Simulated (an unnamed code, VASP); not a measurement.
# Cross-check of HgSe (Tiemannite) between VASP and the unnamed code

Wanted: the spread between two codes on one cell, functional and k mesh. The cell is a member of a volume series, scaled by 1.015 from a relaxed one, so a pressure remains.

Calculated with the unnamed code; plane waves, with VASP 6.6.1 beside it; single point at PBEsol.

### Step 1. Set-up

Symmetry: F-43m, No. 216, cubic system. Conventional cell: a = 6.176 Å, b = 6.176 Å, c = 6.176 Å, α = 90.00°, β = 90.00°, γ = 90.00°. Hg has 4 Se at 2.67 Å nearest. Nearest to Se lie 4 Hg at 2.67 Å. Farther neighbours and most contacts between anions are not listed.

### Step 2. VASP: single point, PBEsol, volume scaled by 1.015

A single point gives forces, pressure and levels at one fixed geometry, so differences don't come from the geometry; what else differs is listed under the comparison.

Lines of VASP's logs that name or quote its potential files are left out.

The input asks for a relaxation, which ended at its first step since no free force or stress exceeded the threshold; so it serves as a single point.

INCAR

```
SYSTEM = HgSe
PREC = Accurate
ENCUT = 450
EDIFF = 1E-06
NELM = 100
ISMEAR = 1
SIGMA = 0.15
LREAL = .FALSE.
ALGO = Normal
GGA = PS
NBANDS = 15
LORBIT = 11
LWAVE = .FALSE.
LCHARG = .FALSE.
KPAR = 4
IBRION = 2
NSW = 30
ISIF = 4
EDIFFG = -0.01
```

POSCAR

```
HgSe
1.0
    0.0000000000      3.0881199028      3.0881199028
    3.0881199028      0.0000000000      3.0881199028
    3.0881199028      3.0881199028      0.0000000000
Hg Se
1 1
Direct
    0.0000000000      0.0000000000      0.0000000000
    0.7500000000      0.7500000000      0.7500000000
```

KPOINTS

```
Automatic mesh
0
Gamma
12 12 12
0 0 0
```

Potentials, in the order of the species: Hg and Se (PBE family, release 64).

Launch:

```sh
$ mpirun -np 4 vasp_std
```

Numbers of over 12 decimals in the logs are rounded to 6 here.

Output:

```text
[banner, memory and clock lines left out]
running    4 mpi-ranks, on    1 nodes
 distrk:  each k-point on    1 cores,    4 groups
 distr:  one band on    1 cores,    1 groups

 POSCAR found type information on POSCAR HgSe
 POSCAR found :  2 types and       2 ions
|                                                                             |
|               ----> ADVICE to this user running VASP <----                  |
|                                                                             |
|     You enforced a specific xc type in the INCAR file but a different       |
|     [... a line on the potential file left out ...]
|     I HOPE YOU KNOW WHAT YOU ARE DOING!                                     |
|                                                                             |

 LDA part: xc-table for (Slater+PW92), standard interpolation
 POSCAR, INCAR and KPOINTS ok, starting setup
 FFT: planning ... GRIDC
 FFT: planning ... GRID_SOFT
 FFT: planning ... GRID
 WAVECAR not read
 entering main loop
       N       E                     dE             d eps       ncg     rms          rms(c)
DAV:   1     0.101339936423E+03    0.10134E+03   -0.79001E+03  2200   0.950E+02
DAV:   2    -0.131829683020E+01   -0.10266E+03   -0.96825E+02  2531   0.238E+02
DAV:   3    -0.510278463271E+01   -0.37845E+01   -0.37738E+01  2566   0.470E+01
DAV:   4    -0.511825039165E+01   -0.15466E-01   -0.15465E-01  2706   0.311E+00
DAV:   5    -0.511833246542E+01   -0.82074E-04   -0.82074E-04  2671   0.203E-01    0.704E+00
DAV:   6    -0.482235321036E+01    0.29598E+00   -0.53248E-01  2979   0.108E+01    0.564E+00
DAV:   7    -0.481042744286E+01    0.11926E-01   -0.11266E-01  2342   0.252E+00    0.262E+00
DAV:   8    -0.480804836965E+01    0.23791E-02   -0.13746E-02  2531   0.149E+00    0.179E-01
DAV:   9    -0.480778677698E+01    0.26159E-03   -0.16064E-03  2734   0.591E-01    0.565E-02
DAV:  10    -0.480777717424E+01    0.96027E-05   -0.14342E-04  2538   0.146E-01    0.298E-02
DAV:  11    -0.480778554205E+01   -0.83678E-05   -0.48702E-05  2461   0.821E-02    0.280E-02
DAV:  12    -0.480778304137E+01    0.25007E-05   -0.98828E-06  2622   0.438E-02    0.715E-03
DAV:  13    -0.480778308605E+01   -0.44685E-07   -0.52226E-07  1325   0.519E-03
   1 F= -.48077831E+01 E0= -.48078898E+01  d E =-.480778E+01
 curvature:   0.00 expect dE= 0.000E+00 dE for cont linesearch  0.000E+00
 trial: gam= 0.00000 g(F)=  0.268E-46 g(S)=  0.427E-33 ort = 0.000E+00 (trialstep = 0.100E+01)
 search vector abs. value=  0.100E-09
 reached required accuracy - stopping structural energy minimisation
```

Parts of OUTCAR (step 2):

```text
ion  position               nearest neighbor table
   1  0.000  0.000  0.000-   2 2.67   2 2.67   2 2.67   2 2.67
   2  0.750  0.750  0.750-   1 2.67   1 2.67   1 2.67   1 2.67

  LATTYP: Found a face centered cubic cell.
 ALAT       =     6.1762398056

 Subroutine GETGRP returns: Found 24 space group operations
 (whereof 24 operations were pure point group operations)

The static configuration has the point symmetry T_d .

 Found     72 irreducible k-points:

   k-points           NKPTS =     72   k-points in BZ     NKDIM =     72   number of bands    NBANDS=     15

   dimension x,y,z NGX =    30 NGY =   30 NGZ =   30
   dimension x,y,z NGXF=    60 NGYF=   60 NGZF=   60

   ENCUT  =  450.0 eV  33.07 Ry    5.75 a.u.   7.55  7.55  7.55*2*pi/ulx,y,z

   NELECT =      18.0000    total number of electrons

 k-points in reciprocal lattice and weights: Automatic mesh
   0.00000000  0.00000000  0.00000000       0.001
   0.08333333  0.00000000  0.00000000       0.005
   0.16666667  0.00000000  0.00000000       0.005
   0.25000000  0.00000000  0.00000000       0.005
   0.33333333  0.00000000  0.00000000       0.005
   0.41666667  0.00000000  0.00000000       0.005
   0.50000000  0.00000000  0.00000000       0.002
   0.08333333  0.08333333  0.00000000       0.003
   0.16666667  0.08333333  0.00000000       0.014
[...]
-0.33333333  0.50000000  0.16666667       0.007
  -0.25000000  0.50000000  0.25000000       0.003

 average (electrostatic) potential at core
       1 -41.4652       2 -56.7768

 E-fermi :   1.2100

 k-point     1 :       0.0000    0.0000    0.0000
  band No.  band energies     occupation
    ...
      6      -5.0505      2.00000
      7       0.0900      2.00000
      8       1.1781      1.35068
      9       1.1781      1.35068
     10       1.1781      1.35068
     11       6.6518      0.00000
     12       6.6518      0.00000
     13       6.6518      0.00000
     14       9.4025      0.00000
     15      12.3669      0.00000

 k-point     2 :       0.0833    0.0000    0.0000
  band No.  band energies     occupation
    ...
      5      -5.0517      2.00000
      6      -5.0517      2.00000
      7      -0.3402      2.00000
      8       1.1101      1.89480
      9       1.1101      1.89480
     10       1.4938     -0.02228
     11       6.4261      0.00000
     12       6.7491      0.00000
     13       6.7491      0.00000
     14       9.9390      0.00000
    ...

 k-point     3 :       0.1667    0.0000    0.0000
  band No.  band energies     occupation
    ...
      5      -5.0527      2.00000
      6      -5.0527      2.00000
      7      -1.1358      2.00000
      8       0.9322      2.02503
      9       0.9322      2.02503
     10       1.9193     -0.00000
     11       6.2206      0.00000
     12       6.9850      0.00000
     13       6.9850      0.00000
     14      10.6962      0.00000
    ...

  Total       -0.2739369     -0.2739369     -0.2739369      0.0000000     -0.0000000     -0.0000000
  in kB       -7.4515846     -7.4515846     -7.4515846      0.0000000     -0.0000000     -0.0000000
  external PRESSURE =      -7.4515846 kB  Pullay stress =       0.0000000 kB

  energy-cutoff  :      450.00
  volume of cell :       58.90
      direct lattice vectors                 reciprocal lattice vectors
     0.000000000  3.088119903  3.088119903    -0.161910812  0.161910812  0.161910812
     3.088119903  0.000000000  3.088119903     0.161910812 -0.161910812  0.161910812
     3.088119903  3.088119903  0.000000000     0.161910812  0.161910812 -0.161910812

 POSITION                                       TOTAL-FORCE (eV/Angst)
 -----------------------------------------------------------------------------------
      0.00000      0.00000      0.00000         0.000000      0.000000      0.000000
      4.63218      4.63218      4.63218        -0.000000     -0.000000     -0.000000
 -----------------------------------------------------------------------------------
    total drift:                               -0.000000     -0.000000     -0.000000

  FREE ENERGIE OF THE ION-ELECTRON SYSTEM (eV)
  ---------------------------------------------------
  free  energy   TOTEN  =        -4.8077830861 eV

  energy  without entropy=       -4.8081032539  energy(sigma->0) =       -4.80788981

 reached required accuracy - stopping structural energy minimisation

 total charge
# of ion       s       p       d       tot
------------------------------------------
    1        0.708   0.382   9.380  10.471
    2        1.467   2.273   0.032   3.771
--------------------------------------------------
tot          2.175   2.655   9.412  14.241

[... 3 further parts left out ...]
```

CONTCAR:

```
HgSe
   1.00000000000000
     0.0000000000000000    3.0881199027999999    3.0881199027999999
     3.0881199027999999    0.0000000000000000    3.0881199027999999
     3.0881199027999999    3.0881199027999999    0.0000000000000000
  Hg              Se
     1     1
Direct
     0.0000000000000000    0.0000000000000000    0.0000000000000000
     0.7500000000000000    0.7500000000000000    0.7500000000000000
```

The run keeps the 24 symmetry operations of its start, so it cannot find a distortion of lower symmetry.

### Step 3. The unnamed code: single point, PBEsol, volume scaled by 1.015

The unnamed code runs on its default PAW (the set named soft_2) files.

The same cell, functional, mesh and smearing now go to the unnamed code, which takes its cutoff from its data sets.

input.yaml

```yaml
crystal:
  lattice:
    - [0.0, 3.0881199, 3.0881199]
    - [3.0881199, 0.0, 3.0881199]
    - [3.0881199, 3.0881199, 0.0]
  atoms:
    - { symbol: Hg, position: [0.0, 0.0, 0.0] }
    - { symbol: Se, position: [0.75, 0.75, 0.75] }
hamiltonian:
  xc: pbesol
  pseudopotentials: { kind: paw }
kpoints:
  mp_grid: { grid: [12, 12, 12] }
scf:
  occupations: { method: methfessel_paxton, width: 0.15 }
  n_extra_bands: 4
output:
  forces: true
  stress: true
  eigenvalues: true
  write_density: true
  write_potential: true
  elf: true
  volumetric_format: npy
```

Launch:

```sh
$ dft run input.yaml --threads 2 --pin off --max-ram 4608MiB --backend cpu --events-out ev --progress --plain --runs-dir out
```

Output:

```text
scf.n_extra_bands = 4 over 18 filled bands (N_el = 36.0): the run solves 22 bands
Engine: dft, aarch64-unknown-linux-gnu
Pseudopotentials: kind: paw
Pseudopotential: Hg, paw, valence charge 20, recommended cutoff 420 eV (normal), Hg.paw
Pseudopotential: Se, paw, valence charge 16, recommended cutoff 420 eV (normal), Se.paw
Functional definition: PBEsol
  exchange = pbesol_x
  correlation = pbesol_c
Crystal: 2 atoms, lattice volume = 58.900 Å³
Basis set: ecut = 420 eV, 1139 PW (Γ), exchange–correlation on 60×60×60 points (8 copies of the dense FFT grid, shifted against one another)
Bands: 22, of which v1, the nominal top of the filled ones, is band 18 counted from 1 (17 counted from 0)
Symmetry: 24 space group operations
Space group: F-43m (ITA 216), of the structure as read, at distance tolerance 3.9e-5 Å
k-points: 72 of 1728 (time reversal used)
Non-local potential: Hg, projectors of the file, l = 0: 3, l = 1: 2, l = 2: 2, l = 3: 1
Non-local potential: Se, projectors of the file, l = 0: 2, l = 1: 2, l = 2: 3, l = 3: 1
PAW form: soft (Blöchl's): semilocal exchange-correlation on the pseudo side does not see the compensation charge
PAW frozen core: Hg, regenerated for the run's functional, and the local potential with it (the file was generated under x = pbe(κ = 0.804, μ = 0.219515), c = pbe(β = 0.066725))
PAW frozen core: Se, regenerated for the run's functional, and the local potential with it (the file was generated under x = pbe(κ = 0.804, μ = 0.219515), c = pbe(β = 0.066725))
PAW one-centre angular grid: Hg, 590 points (default); XC on 64 Gauss nodes
PAW one-centre angular grid: Se, 590 points (default); XC on 64 Gauss nodes
Initial density: superposition of atomic densities (neutral atoms: chi_scale 0, normalization atom), corrected by the library's trained network
Initial wavefunctions: pseudopotential atomic-orbital guess
Functional: x = pbesol(κ = 0.804, μ = 0.123457), c = pbesol(β = 0.046)
SCF iter   1: F=—  HF=-19092.628311 eV  |F-HF|=—  |Δ(HF+E_count)|=         —  Δρ=3.41e-3  dr2=1.12e-2  ethr=1.77e-3  ⟨swp⟩=5.2  Hψ=6658  notcnv=0
preconditioner: auto → none  [insulator: Δε(μ)=0.303 eV  Ē_g=10.994 eV  σ=0.150 eV  W_gap=0.69  n_scr=14 (ndim 8)  ℏωp=20.5 eV  f_vac=0.207  D(μ)=0.07/eV (n_scr^D=0)  ε∞_Penn≈4.5]
SCF iter   2: F=—  HF=-19092.625933 eV  |F-HF|=—  |Δ(HF+E_count)|=   2.38e-3  S|Δr|=    0.00e0  Δρ=1.05e-3  dr2=4.65e-4  ethr=3.10e-5  ⟨swp⟩=2.0  Hψ=2809  notcnv=0
SCF iter   3: F=—  HF=-19092.625984 eV  |F-HF|=—  |Δ(HF+E_count)|=   5.04e-5  S|Δr|=    0.00e0  Δρ=5.31e-4  dr2=1.22e-4  ethr=1.29e-6  ⟨swp⟩=2.0  Hψ=2593  notcnv=0
SCF iter   4: F=—  HF=-19092.626046 eV  |F-HF|=—  |Δ(HF+E_count)|=   6.25e-5  S|Δr|=    0.00e0  Δρ=2.56e-4  dr2=3.82e-5  ethr=3.38e-7  ⟨swp⟩=2.0  Hψ=2161  notcnv=0
SCF iter   5: F=—  HF=-19092.626064 eV  |F-HF|=—  |Δ(HF+E_count)|=   1.77e-5  S|Δr|=    0.00e0  Δρ=5.01e-5  dr2=1.31e-6  ethr=1.06e-7  ⟨swp⟩=2.0  Hψ=2158  notcnv=0
SCF iter   6: F=-19092.626066 eV  HF=-19092.626066 eV  |F-HF|=9.77e-8  |Δ(HF+E_count)|=   1.60e-6  S|Δr|=    0.00e0  Δρ=9.54e-6  dr2=4.16e-8  ethr=2.78e-10  ⟨swp⟩=6.4  Hψ=10562  notcnv=0
SCF 1 converged in 6 iterations: F = -19092.626066 eV  dr2 = 4.16e-8
  greatest PAW one-centre occupation: 1.000 electrons in one spin orbital (limit 2), on the Hg atom at site 0 (counted from 0), in its partial waves of l = 0
SCF converged after 6 iterations
Stability not checked: this state was not tested for a lower state beside it, because cold or Methfessel-Paxton smearing, or corrected tetrahedra, fill the levels in a way that the test cannot read (fill_not_monotonic; see scf.lower_state_search)
Free energy (F): -19092.626066 eV
Harris-Foulkes:  -19092.626066 eV  (|F-HF|=9.77e-8)
Internal energy: -19092.626389 eV  (E = F + TS)
E sigma→0 (E₀):  -19092.626146 eV
Entropy (-TS):   0.000323 eV (0.161 meV/atom)
Fermi energy:    8.002914 eV
Step filling:    the computed levels leave a gap of 0.0000 eV = 0.0 smearing widths at the electron count; against every level under it full and every level over it empty, smearing changes F+E_penalty+E_count by +0.122 meV and its σ→0 estimate by +0.041 meV
--- Per-component energies (eV) ---
  E_band       = -897.147924
  E_kinetic    = 720.620379
  E_local      = -5891.601367  (includes V_loc(G=0)·N_el)
  E_nonlocal   = -515.402090
  E_hartree    = 2686.525368
  E_xc         = -321.052704
  E_vxc        = -358.181699  (∫ρ·V_xc dr)
  E_paw        = -11668.627670  (= ΣΔE_a)
  E_vpaw       = -225.638034  (= ΣTr[D̂ρ^β])
  E_aug_tail   = 0.000296  (compensation charges beyond the density's cutoff)
  E_ewald      = -4104.425702
  E_core_change = 1.337102  (= ΣΔE_core)
  E_smearing   = 0.000323  (= −TS)
  E_closure    = 0.000000  (closes the sum)
  Σ components = -19092.626066   (vs F -19092.626066, Δ=0.00e0)
--- Forces (eV/Å), atoms counted from 1 ---
  atom   1  Hg    -0.00000000    -0.00000000    -0.00000000
  atom   2  Se     0.00000000     0.00000000    -0.00000000
  max |Σ_I F_I| component: 1.97e-17 eV/Å
--- Stress (GPa, compression-positive) ---
       -1.035513       0.000000      -0.000000
       -0.000000      -1.035513       0.000000
        0.000000       0.000000      -1.035513
  P = ⅓ Tr σ = -1.0355 GPa (-10.355 kbar)
--- Band table (eV; the first three rows and the last of 72) ---
  k-point 0: bands = [... 14 lower, 1.7464, 6.8899, 7.9710, 7.9710, 7.9710, 13.4563, 13.4563, 13.4563]
  k-point 1: bands = [... 14 lower, 1.7453, 6.4607, 7.9033, 7.9033, 8.2865, 13.2261, 13.5530, 13.5530]
  k-point 2: bands = [... 14 lower, 1.7442, 5.6668, 7.7260, 7.7260, 8.7131, 13.0121, 13.7881, 13.7881]
  k-point 71: bands = [... 14 lower, 2.2887, 2.9015, 5.4382, 5.7039, 11.4237, 13.0325, 13.9238, 15.3378]
```

Run time: 3.8 s. Hardware: 2 threads of Arm Neoverse V2, shared host; peak memory 0.4 GiB; 7.3 s of CPU time.

The run ends at a pressure of -1.04 GPa.

### Step 4. Comparison

Known differences besides the potentials themselves: the data sets hold 36 valence electrons in the unnamed code (default PAW (the set named soft_2) files) and 18 in VASP; the cutoff is 420 eV in the unnamed code and 450 eV in VASP; the unnamed code makes its cores anew for this functional, VASP keeps those of its PBE data sets; VASP leaves aspherical gradient terms in its spheres out (LASPH is not set), the unnamed code keeps them. Total energies have different zeros and are not compared.

The two programs side by side:

```
      quantity  unnamed  VASP  difference
pressure (GPa)   -1.04  -0.75       -0.29
```

### Step 5. What came out

```
difference in pressure (single point, PBEsol, volume scaled by 1.015) : -0.29 GPa
```

**Reading.** The difference in pressure is -0.29 GPa (single point, PBEsol, volume scaled by 1.015), within the 1 GPa picked in this series as the mark of a large difference. Such differences can come from data sets, numerical settings and the points named under the comparisons, not from the functional's error against experiment.

[Lines on the potential files, build, host, timing and source positions are cut from VASP's logs without a mark.]

[Logs are printed without paths, hosts, clocks, repeated set-up lines and the standing remarks that a program may print on its own settings, such as how far it seeks lower states.]

[Hosts, paths, dates, database ids (printed as entryN), source tags and the programs' standing remarks are cut or masked in the printed files.]
